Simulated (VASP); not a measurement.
# ScF3 (R32) in VASP: a series of runs, part 2 of 2

VASP 6.6.1. Earlier steps stand in the parts before.

## (3) Electric field gradients, r2SCAN

Contents of POSCAR:

```
ScF3
1.0
    2.8568377683      1.6493960546      2.3311475933
   -2.8568377683      1.6493960546      2.3311475933
    0.0000000000     -3.2987921091      2.3311475933
Sc F
1 3
Direct
    0.0000000000      0.0000000000      0.0000000000
    0.5000000000      0.0019302500      0.9980697500
    0.0019302500      0.9980697500      0.5000000000
    0.9980697500      0.5000000000      0.0019302500
```

Contents of INCAR.step1:

```
SYSTEM = ScF3
ALGO = Normal
EDIFF = 1E-4
ENCUT = 520
GGA = PE
ISMEAR = -1
LASPH = .True.
LCHARG = .False.
LREAL = .False.
LWAVE = .True.
NBANDS = 24
NELM = 100
PREC = Accurate
SIGMA = 0.01
```

Contents of INCAR.step2:

```
SYSTEM = ScF3
ALGO = Normal
EDIFF = 1E-8
ENCUT = 520
ISIF = 2
ISMEAR = -1
ISTART = 1
LASPH = .True.
LCHARG = .False.
LEFG = .True.
LMIXTAU = .True.
LREAL = .False.
LWAVE = .False.
METAGGA = R2SCAN
NBANDS = 24
NELM = 100
PREC = Accurate
SIGMA = 0.01
```

Contents of KPOINTS:

```
k-points
0
Gamma
  8 8 8
  0 0 0
```

Potentials or basis: VASP PAW PBE potentials, release 64 (Sc_sv, F).

The run is started by

```console
$ cat potpaw_PBE.64/Sc_sv/POTCAR potpaw_PBE.64/F/POTCAR > POTCAR
$ cp INCAR.step1 INCAR
$ mpirun -np 1 vasp_std > vasp.out
$ cp INCAR.step2 INCAR
$ mpirun -np 1 vasp_std > vasp.out
```

OUTCAR:

```text
SYSTEM = ScF3
   EDIFF = 1E-8
   ENCUT = 520
   ISIF = 2
   ISMEAR = -1
   ISTART = 1
   LASPH = .True.
   LREAL = .False.
   METAGGA = R2SCAN
   NELM = 100
   PREC = Accurate

 ion  position               nearest neighbor table
   1  0.000  0.000  0.000-   3 2.02   3 2.02   4 2.02   2 2.02   4 2.02   2 2.02
   2  0.500  0.002  0.998-   1 2.02   1 2.02
   3  0.002  0.998  0.500-   1 2.02   1 2.02
   4  0.998  0.500  0.002-   1 2.02   1 2.02

  LATTYP: Found a trigonal (rhomboedric) cell.
 ALAT       =     4.0393413425
 COS(alpha) =    -0.0004146526

  Lattice vectors:

 A1 = (   2.8568377683,   1.6493960546,   2.3311475933)
 A2 = (  -2.8568377683,   1.6493960546,   2.3311475933)
 A3 = (   0.0000000000,  -3.2987921091,   2.3311475933)

Analysis of symmetry for initial positions (statically):
=====================================================================
 Subroutine PRICEL returns:
 Original cell was already a primitive cell.

 Routine SETGRP: Setting up the symmetry group for a
 trigonal (rhombohedral) supercell.

 Subroutine GETGRP returns: Found  6 space group operations
 (whereof  6 operations were pure point group operations)
 out of a pool of 12 trial point group operations.

The static configuration has the point symmetry D_3 .

Analysis of symmetry for dynamics (positions and initial velocities):
=====================================================================
 Subroutine PRICEL returns:
 Original cell was already a primitive cell.

 Routine SETGRP: Setting up the symmetry group for a
 trigonal (rhombohedral) supercell.

 Subroutine GETGRP returns: Found  6 space group operations
 (whereof  6 operations were pure point group operations)
 out of a pool of 12 trial point group operations.

The dynamic configuration has the point symmetry D_3 .

 Subroutine INISYM returns: Found  6 space group operations
 (whereof  6 operations are pure point group operations),
 and found     1 'primitive' translations

----------------------------------------------------------------------------------------

                                     Primitive cell

  volume of cell :      65.9070

  direct lattice vectors                    reciprocal lattice vectors
     2.856837768  1.649396055  2.331147593     0.175018689  0.101047087  0.142991089
    -2.856837768  1.649396055  2.331147593    -0.175018689  0.101047087  0.142991089
     0.000000000 -3.298792109  2.331147593     0.000000000 -0.202094174  0.142991089

  length of vectors
     4.039341342  4.039341342  4.039341342     0.247565157  0.247565157  0.247565157

  position of ions in fractional coordinates (direct lattice)
     0.000000000  0.000000000  0.000000000
     0.500000000  0.001930250  0.998069750
     0.001930250  0.998069750  0.500000000
     0.998069750  0.500000000  0.001930250

  ion indices of the primitive-cell ions
   primitive index   ion index
                 1           1
                 2           2
                 3           3
                 4           4

[... 84 lines left out ...]
   EMIN   =  10.00;   EMAX   =-10.00  energy-range for DOS
   EFERMI =   0.00;   METHOD = LEGACY
   ISMEAR =    -1;   SIGMA  =   0.01  broadening in eV -4-tet -1-fermi 0-gaus
   EFERMI_NEDOS =   21; number of points for ismear=-14 and -15
   IALGO  =     38    algorithm
   IMIX   =      4    mixing-type and parameters
     AMIX     =   0.40;   BMIX     =  1.00
     AMIX_MAG =   1.60;   BMIX_MAG =  1.00
  volume/ion in A,a.u.               =      16.48       111.19
  Fermi-wavevector in a.u.,A,eV,Ry     =   1.286711  2.431531 22.526144  1.655625
  Thomas-Fermi vector in A             =   2.418769
   LORBIT       =      0    0 simple, 1 ext, 2 COOP (PROOUT), +10 PAW based schemes
   METAGGA = R2SCAN    functional components
   LHFCALC =     F    Hartree Fock is set to
   AEXX    =    0.0000 exact exchange contribution
   IVDW    =     0    specifies the selected vdW correction
   LEPSILON=     F    determine dielectric tensor
   LRPA    =     F    only Hartree local field effects (RPA)
 non-spin polarized calculation
  energy-cutoff  :      520.00
  volume of cell :       65.91
 maximum number of plane-waves:      1800
   NGX = 15   NGY = 15   NGZ = 15

 number of electron      31.9999966 magnetization

 Free energy of the ion-electron system (eV)
  ---------------------------------------------------
  ext. energy  EPLUGINS =         0.00000000
  ---------------------------------------------------
  free energy    TOTEN  =       -37.63081609 eV

  energy without entropy =      -37.63081609  energy(sigma->0) =      -37.63081609

 E-fermi :  -3.8155     XC(G=0):  -8.5613

 val. band max:       -4.1604320620   @ k =   0.5000   0.5000   0.5000
 cond. band min:       2.8161158015   @ k =   0.0000   0.0000   0.0000
 fundamental gap:      6.9765478634
 Fermi energy:        -3.8155140889

 k-point     1 :       0.0000    0.0000    0.0000
  band No.  band energies     occupation
      1     -51.8452      2.00000
      2     -29.5260      2.00000
      3     -29.5259      2.00000
      4     -29.5259      2.00000
      5     -25.3190      2.00000
      6     -25.0708      2.00000
[... 637 lines left out ...]
     23       9.2507      0.00000
     24      12.8354      0.00000

 [... further k-points ...]

------------------------ aborting loop because EDIFF is reached ----------------------------------------

  FORCE on cell =-STRESS in cart. coord.  units (eV):
  Direction    XX          YY          ZZ          XY          YZ          ZX
  --------------------------------------------------------------------------------------
  -------------------------------------------------------------------------------------
  Total        0.0599915      0.0599915      0.0708036      0.0000000      0.0000000      0.0000000
  in kB        1.4583742      1.4583742      1.7212113      0.0000000      0.0000000      0.0000000
  external PRESSURE =       1.5459866 kB  Pullay stress =       0.0000000 kB

 VOLUME and BASIS-vectors are now :
 -----------------------------------------------------------------------------
  energy-cutoff  :      520.00
  volume of cell :       65.91
      direct lattice vectors                 reciprocal lattice vectors
     2.856837768  1.649396055  2.331147593     0.175018689  0.101047087  0.142991089
    -2.856837768  1.649396055  2.331147593    -0.175018689  0.101047087  0.142991089
     0.000000000 -3.298792109  2.331147593     0.000000000 -0.202094174  0.142991089

 POSITION                                       TOTAL-FORCE (eV/Angst)
 -----------------------------------------------------------------------------------
      0.00000      0.00000      0.00000        -0.000000     -0.000000      0.000000
      1.42290     -2.46454      3.49672         0.006462     -0.011193      0.000000
     -2.84581      0.00000      3.49672        -0.012924     -0.000000     -0.000000
      1.42290      2.46454      3.49672         0.006462      0.011193      0.000000
 -----------------------------------------------------------------------------------
    total drift:                                0.000000      0.000000     -0.000000

  FREE ENERGIE OF THE ION-ELECTRON SYSTEM (eV)
  ---------------------------------------------------
  free  energy   TOTEN  =       -37.6308160948 eV

  energy  without entropy=      -37.6308160948  energy(sigma->0) =      -37.63081609

 Electric field gradients (V/A^2)
---------------------------------------------------------------------
 ion       V_xx      V_yy      V_zz      V_xy      V_xz      V_yz
---------------------------------------------------------------------
   1      -0.070    -0.070     0.139     0.000     0.000    -0.000
   2      14.402   -14.333    -0.069    24.885    35.117    20.275
   3     -28.700    28.769    -0.069    -0.000    -0.000   -40.550
   4      14.402   -14.333    -0.069   -24.885   -35.117    20.275
---------------------------------------------------------------------

 Electric field gradients after diagonalization (V/A^2)
 (convention: |V_zz| > |V_xx| > |V_yy|)
----------------------------------------------------------------------
 ion       V_xx      V_yy      V_zz     asymmetry (V_yy - V_xx)/ V_zz
----------------------------------------------------------------------
   1      -0.070    -0.070     0.139       0.000
   2     -28.700   -28.687    57.387       0.000
   3     -28.700   -28.687    57.387       0.000
   4     -28.700   -28.687    57.387       0.000
----------------------------------------------------------------------

           NMR quadrupolar parameters

 Cq : quadrupolar parameter    Cq=e*Q*V_zz/h
 eta: asymmetry parameters     (V_yy - V_xx)/ V_zz
 Q  : nuclear electric quadrupole moment in mb (millibarn)
----------------------------------------------------------------------
 ion       Cq(MHz)       eta       Q (mb)
----------------------------------------------------------------------
   1       0.000       0.000       1.000
   2       0.139       0.000       1.000
   3       0.139       0.000       1.000
   4       0.139       0.000       1.000
----------------------------------------------------------------------
```

It took 5.2 min on 1 thread of Intel Xeon Platinum 8375C at 2.90GHz (Ice Lake), shared host; peak memory 0.23 GiB.

What came out:

| Quantity | Value |
| --- | --- |
| Free energy | -37.6308 eV |
| Pressure | 0.2 GPa |
| Largest force | 0.013 eV/Å |
| Band gap on the k mesh | 6.98 eV (least direct gap 7.49 eV) |
| Largest electric field gradient by atom | Sc +0.1; F +57.4 V/Å² |

Forces on the atoms (eV/Å):
```
Sc   0.000  0.000  0.000
F    0.006 -0.011  0.000
F   -0.013  0.000  0.000
F    0.006  0.011  0.000
```

Levels at points of the mesh, in eV from the valence-band top:
```tsv
k point	band 13	band 14	band 15	band 16	band 17	band 18	band 19	band 20
(0.00, 0.00, 0.00)	-0.56	-0.52	-0.52	-0.51	6.98	6.98	6.98	8.52
(0.50, 0.00, 0.00)	-1.08	-0.67	-0.53	-0.52	7.01	7.81	7.81	8.55
(0.50, 0.50, 0.00)	-1.06	-0.90	-0.90	0.00	7.84	7.85	8.45	9.21
(0.50, 0.50, 0.50)	-2.15	0.00	0.00	0.00	8.49	8.49	8.49	11.30
```

Electric field gradients, principal values (V/Å²):
| atom | least | middle | greatest (by size) |
| --- | --- | --- | --- |
| 1 Sc | -0.070 | -0.070 | 0.139 |
| 2 F | -28.687 | -28.700 | 57.387 |
| 3 F | -28.687 | -28.700 | 57.387 |
| 4 F | -28.687 | -28.700 | 57.387 |

Caveat: without QUAD_EFG the Cq values of the log hold for a quadrupole moment of 1 mb, not for the nuclei; the PAW data sets were made with another functional, which shifts forces and pressure a little. A k mesh can miss the band edges.
